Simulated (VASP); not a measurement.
# TaAgO3 in VASP: a series of runs

TaAgO3 is run at these levels: r2SCAN; tasks: single point.

Program: VASP 6.6.1. These are calculated values, not measurements. Logs are shortened: lines on timing, memory, paths and dates and some standing lists are left out, and cuts for length are marked.

**1. The cell of the first run**

The structure is cubic, space group Pm-3m (No. 221). The conventional cell has a = 3.999 Å, b = 3.999 Å, c = 3.999 Å, α = 90.00°, β = 90.00°, γ = 90.00°. Within 2.6 Å of Ta (site symmetry m-3m) lie 6 O at 2.00 Å. Within 3.7 Å of Ag (site symmetry m-3m) lie 12 O at 2.83 Å and 8 Ta at 3.46 Å. O (site symmetry 4/mmm) has 2 Ta at 2.00 Å within 2.6 Å.

**2. Single point, r2SCAN**

Input file POSCAR:

```
TaAgO3
1.0
    3.9993700000      0.0000000000      0.0000000000
    0.0000000000      3.9993700000      0.0000000000
    0.0000000000      0.0000000000      3.9993700000
Ta Ag O
1 1 3
Direct
    0.0000000000      0.0000000000      0.0000000000
    0.5000000000      0.5000000000      0.5000000000
    0.0000000000      0.0000000000      0.5000000000
    0.0000000000      0.5000000000      0.0000000000
    0.5000000000      0.0000000000      0.0000000000
```

Input file INCAR.step1:

```
SYSTEM = TaAgO3
  PREC = Accurate
  ENCUT = 520
  ISMEAR = 0
  SIGMA = 0.01
  LREAL = .FALSE.
  LASPH = .TRUE.
  NELM = 100
  NBANDS = 28
  GGA = PE
  ALGO = Normal
  EDIFF = 1E-4
  LWAVE = .TRUE.
  LCHARG = .FALSE.
```

Input file INCAR.step2:

```
SYSTEM = TaAgO3
  PREC = Accurate
  ENCUT = 520
  EDIFF = 1E-6
  ISMEAR = 0
  SIGMA = 0.01
  LREAL = .FALSE.
  LASPH = .TRUE.
  NELM = 100
  ALGO = Normal
  ISIF = 2
  LWAVE = .FALSE.
  LCHARG = .FALSE.
  METAGGA = R2SCAN
  LMIXTAU = .TRUE.
  NBANDS = 28
  ISTART = 1
```

Input file KPOINTS:

```
regular mesh
0
G
  3 3 3
  0 0 0
```

Potentials or basis: VASP PAW PBE potentials, release 64 (Ta_pv, Ag, O).

Launch:

```
> cat potpaw_PBE.64/Ta_pv/POTCAR potpaw_PBE.64/Ag/POTCAR potpaw_PBE.64/O/POTCAR > POTCAR
> cp INCAR.step1 INCAR
> mpirun -np 1 vasp_std > vasp.out
> cp INCAR.step2 INCAR
> mpirun -np 1 vasp_std > vasp.out
```

OUTCAR:

```text
SYSTEM = TaAgO3
   PREC = Accurate
   ENCUT = 520
   EDIFF = 1E-6
   ISMEAR = 0
   LREAL = .FALSE.
   LASPH = .TRUE.
   NELM = 100
   ISIF = 2
   METAGGA = R2SCAN
   ISTART = 1

 ion  position               nearest neighbor table
   1  0.000  0.000  0.000-   3 2.00   4 2.00   5 2.00   3 2.00   4 2.00   5 2.00   2 3.46   2 3.46
                             2 3.46   2 3.46   2 3.46   2 3.46   2 3.46   2 3.46
   2  0.500  0.500  0.500-   1 3.46   1 3.46   1 3.46   1 3.46   1 3.46   1 3.46   1 3.46   1 3.46

   3  0.000  0.000  0.500-   1 2.00   1 2.00
   4  0.000  0.500  0.000-   1 2.00   1 2.00
   5  0.500  0.000  0.000-   1 2.00   1 2.00

  LATTYP: Found a simple cubic cell.
 ALAT       =     3.9993700000

  Lattice vectors:

 A1 = (   3.9993700000,   0.0000000000,   0.0000000000)
 A2 = (   0.0000000000,   3.9993700000,   0.0000000000)
 A3 = (   0.0000000000,   0.0000000000,   3.9993700000)

Analysis of symmetry for initial positions (statically):
=====================================================================
 Subroutine PRICEL returns:
 Original cell was already a primitive cell.

 Routine SETGRP: Setting up the symmetry group for a
 simple cubic supercell.

 Subroutine GETGRP returns: Found 48 space group operations
 (whereof 48 operations were pure point group operations)
 out of a pool of 48 trial point group operations.

The static configuration has the point symmetry O_h .

Analysis of symmetry for dynamics (positions and initial velocities):
=====================================================================
 Subroutine PRICEL returns:
 Original cell was already a primitive cell.

 Routine SETGRP: Setting up the symmetry group for a
 simple cubic supercell.

 Subroutine GETGRP returns: Found 48 space group operations
 (whereof 48 operations were pure point group operations)
 out of a pool of 48 trial point group operations.

The dynamic configuration has the point symmetry O_h .

 Subroutine INISYM returns: Found 48 space group operations
 (whereof 48 operations are pure point group operations),
 and found     1 'primitive' translations

----------------------------------------------------------------------------------------

                                     Primitive cell

  volume of cell :      63.9698

  direct lattice vectors                    reciprocal lattice vectors
     3.999370000  0.000000000  0.000000000     0.250039381  0.000000000  0.000000000
     0.000000000  3.999370000  0.000000000     0.000000000  0.250039381  0.000000000
     0.000000000  0.000000000  3.999370000     0.000000000  0.000000000  0.250039381

  length of vectors
     3.999370000  3.999370000  3.999370000     0.250039381  0.250039381  0.250039381

  position of ions in fractional coordinates (direct lattice)
     0.000000000  0.000000000  0.000000000
     0.500000000  0.500000000  0.500000000
     0.000000000  0.000000000  0.500000000
     0.000000000  0.500000000  0.000000000
     0.500000000  0.000000000  0.000000000

  ion indices of the primitive-cell ions
   primitive index   ion index
                 1           1
                 2           2
                 3           3
                 4           4
                 5           5

----------------------------------------------------------------------------------------

 KPOINTS: regular mesh

Automatic generation of k-mesh.
 Grid dimensions read from file:
 generate k-points for:    3    3    3

 Generating k-lattice:

  Cartesian coordinates                     Fractional coordinates (reciprocal lattice)
     0.083346460  0.000000000  0.000000000     0.333333333  0.000000000  0.000000000
     0.000000000  0.083346460  0.000000000     0.000000000  0.333333333  0.000000000
     0.000000000  0.000000000  0.083346460     0.000000000  0.000000000  0.333333333

  Length of vectors
     0.083346460  0.083346460  0.083346460

  Shift w.r.t. Gamma in fractional coordinates (k-lattice)
     0.000000000  0.000000000  0.000000000

 Subroutine IBZKPT returns following result:
 ===========================================

 Found      4 irreducible k-points:

 Following reciprocal coordinates:
            Coordinates               Weight
  0.000000  0.000000  0.000000      1.000000
  0.333333  0.000000  0.000000      6.000000
  0.333333  0.333333  0.000000     12.000000
  0.333333  0.333333  0.333333      8.000000
   k-points           NKPTS =      4   k-points in BZ     NKDIM =      4   number of bands    NBANDS=     28
   number of dos      NEDOS =    301   number of ions     NIONS =      5
   total plane-waves  NPLWV =  27000
   dimension x,y,z NGX =    30 NGY =   30 NGZ =   30
   dimension x,y,z NGXF=    60 NGYF=   60 NGZF=   60
   ions per type =               1   1   3
   NGX,Y,Z   is equivalent  to a cutoff of  12.47, 12.47, 12.47 a.u.
   NGXF,Y,Z  is equivalent  to a cutoff of  24.94, 24.94, 24.94 a.u.
 SYSTEM =  TaAgO3
   PREC   = accura    normal or accurate (medium, high low for compatibility)
   ISTART =      1    job   : 0-new  1-cont  2-samecut
   ICHARG =      0    charge: 1-file 2-atom 10-const
   ISPIN  =      1    spin polarized calculation?
   LNONCOLLINEAR =      F non collinear calculations
   LSORBIT =      F    spin-orbit coupling
   LASPH  =      T    aspherical Exc in radial PAW
   ENCUT  =  520.0 eV  38.22 Ry    6.18 a.u.   7.44  7.44  7.44*2*pi/ulx,y,z
   NELM   =    100;   NELMIN=  2; NELMDL=  0     # of ELM steps
   EDIFF  = 0.1E-05   stopping-criterion for ELM
   LREAL  =      F    real-space projection
[... 7 lines left out ...]
   TEBEG  =    0.0;   TEEND  =   0.0 temperature during run
   PSTRESS=    0.0 pullay stress
   NELECT =      40.0000    total number of electrons
   NUPDOWN=      -1.0000    fix difference up-down
   EMIN   =  10.00;   EMAX   =-10.00  energy-range for DOS
   EFERMI =   0.00;   METHOD = LEGACY
   ISMEAR =     0;   SIGMA  =   0.01  broadening in eV -4-tet -1-fermi 0-gaus
   EFERMI_NEDOS =   21; number of points for ismear=-14 and -15
   IALGO  =     38    algorithm
   IMIX   =      4    mixing-type and parameters
     AMIX     =   0.40;   BMIX     =  1.00
     AMIX_MAG =   1.60;   BMIX_MAG =  1.00
  volume/ion in A,a.u.               =      12.79        86.34
  Fermi-wavevector in a.u.,A,eV,Ry     =   1.399920  2.645465 26.664374  1.959776
  Thomas-Fermi vector in A             =   2.522932
   LORBIT       =      0    0 simple, 1 ext, 2 COOP (PROOUT), +10 PAW based schemes
   METAGGA = R2SCAN    functional components
   LHFCALC =     F    Hartree Fock is set to
   AEXX    =    0.0000 exact exchange contribution
   IVDW    =     0    specifies the selected vdW correction
   LEPSILON=     F    determine dielectric tensor
   LRPA    =     F    only Hartree local field effects (RPA)
 non-spin polarized calculation
 Gauss-broadening in eV      SIGMA  =   0.01
  energy-cutoff  :      520.00
  volume of cell :       63.97
 maximum number of plane-waves:      1743
 NGX is ok and might be reduce to    30
   NGX = 15   NGY = 15   NGZ = 15

 number of electron      39.9999968 magnetization

 Free energy of the ion-electron system (eV)
  ---------------------------------------------------
  ext. energy  EPLUGINS =         0.00000000
  ---------------------------------------------------
  free energy    TOTEN  =       -98.77045350 eV

  energy without entropy =      -98.77045350  energy(sigma->0) =      -98.77045350

 E-fermi :   3.0286     XC(G=0): -11.9449

 val. band max:        2.8822995500   @ k =   0.3333   0.3333   0.3333
 cond. band min:       5.3012124165   @ k =   0.0000   0.0000   0.0000
 fundamental gap:      2.4189128664
 Fermi energy:         3.0286002340

 k-point     1 :       0.0000    0.0000    0.0000
  band No.  band energies     occupation
      1     -32.7442      2.00000
      2     -32.7442      2.00000
      3     -32.7442      2.00000
      4     -15.9398      2.00000
      5     -15.1743      2.00000
      6     -15.1743      2.00000
[... 20 lines left out ...]
     27      13.4960      0.00000
     28      15.9131      0.00000

 k-point     2 :       0.3333    0.0000    0.0000
  band No.  band energies     occupation
      1     -32.8148      2.00000
      2     -32.7418      2.00000
      3     -32.7418      2.00000
      4     -15.6942      2.00000
      5     -15.1562      2.00000
      6     -14.5854      2.00000
[... 20 lines left out ...]
     27      12.5898      0.00000
     28      13.5384      0.00000

 k-point     3 :       0.3333    0.3333    0.0000
  band No.  band energies     occupation
      1     -32.8123      2.00000
      2     -32.8120      2.00000
      3     -32.7394      2.00000
      4     -15.4457      2.00000
      5     -14.6206      2.00000
      6     -14.5179      2.00000
[... 20 lines left out ...]
     27      12.4692      0.00000
     28      13.5349      0.00000

 k-point     4 :       0.3333    0.3333    0.3333
  band No.  band energies     occupation
      1     -32.8098      2.00000
      2     -32.8094      2.00000
      3     -32.8094      2.00000
      4     -14.7271      2.00000
      5     -14.5050      2.00000
      6     -14.5050      2.00000
[... 20 lines left out ...]
     27      13.4891      0.00000
     28      13.5328      0.00000

------------------------ aborting loop because EDIFF is reached ----------------------------------------

  FORCE on cell =-STRESS in cart. coord.  units (eV):
  Direction    XX          YY          ZZ          XY          YZ          ZX
  --------------------------------------------------------------------------------------
  -------------------------------------------------------------------------------------
  Total       -2.2715121     -2.2715121     -2.2715121     -0.0000000     -0.0000000      0.0000000
  in kB      -56.8919583    -56.8919583    -56.8919583     -0.0000000     -0.0000000      0.0000000
  external PRESSURE =     -56.8919583 kB  Pullay stress =       0.0000000 kB

 VOLUME and BASIS-vectors are now :
 -----------------------------------------------------------------------------
  energy-cutoff  :      520.00
  volume of cell :       63.97
      direct lattice vectors                 reciprocal lattice vectors
     3.999370000  0.000000000  0.000000000     0.250039381  0.000000000  0.000000000
     0.000000000  3.999370000  0.000000000     0.000000000  0.250039381  0.000000000
     0.000000000  0.000000000  3.999370000     0.000000000  0.000000000  0.250039381

 POSITION                                       TOTAL-FORCE (eV/Angst)
 -----------------------------------------------------------------------------------
      0.00000      0.00000      0.00000         0.000000      0.000000      0.000000
      1.99968      1.99968      1.99968         0.000000      0.000000      0.000000
      0.00000      0.00000      1.99968         0.000000      0.000000      0.000000
      0.00000      1.99968      0.00000         0.000000      0.000000      0.000000
      1.99968      0.00000      0.00000         0.000000      0.000000      0.000000
 -----------------------------------------------------------------------------------
    total drift:                                0.000000     -0.000000      0.000000

  FREE ENERGIE OF THE ION-ELECTRON SYSTEM (eV)
  ---------------------------------------------------
  free  energy   TOTEN  =       -98.7704535024 eV

  energy  without entropy=      -98.7704535024  energy(sigma->0) =      -98.77045350
```

It took 39 s on 1 thread of Intel Xeon Platinum 8259CL at 2.50GHz (Skylake/Cascade Lake), shared host; peak memory 0.18 GiB.

What came out:

- Free energy: -98.7705 eV
- Pressure: -5.7 GPa
- Band gap on the k mesh: 2.42 eV (least direct gap 2.75 eV)

Caveat: the k points lie up to 0.52 Å⁻¹ apart; the PAW data sets were made with another functional, which shifts forces and pressure a little; spin-orbit coupling is left out, which moves the levels of the heavy elements; an odd mesh through Γ misses points on the zone boundary, where band edges can lie.

[end of part 1 of 2]
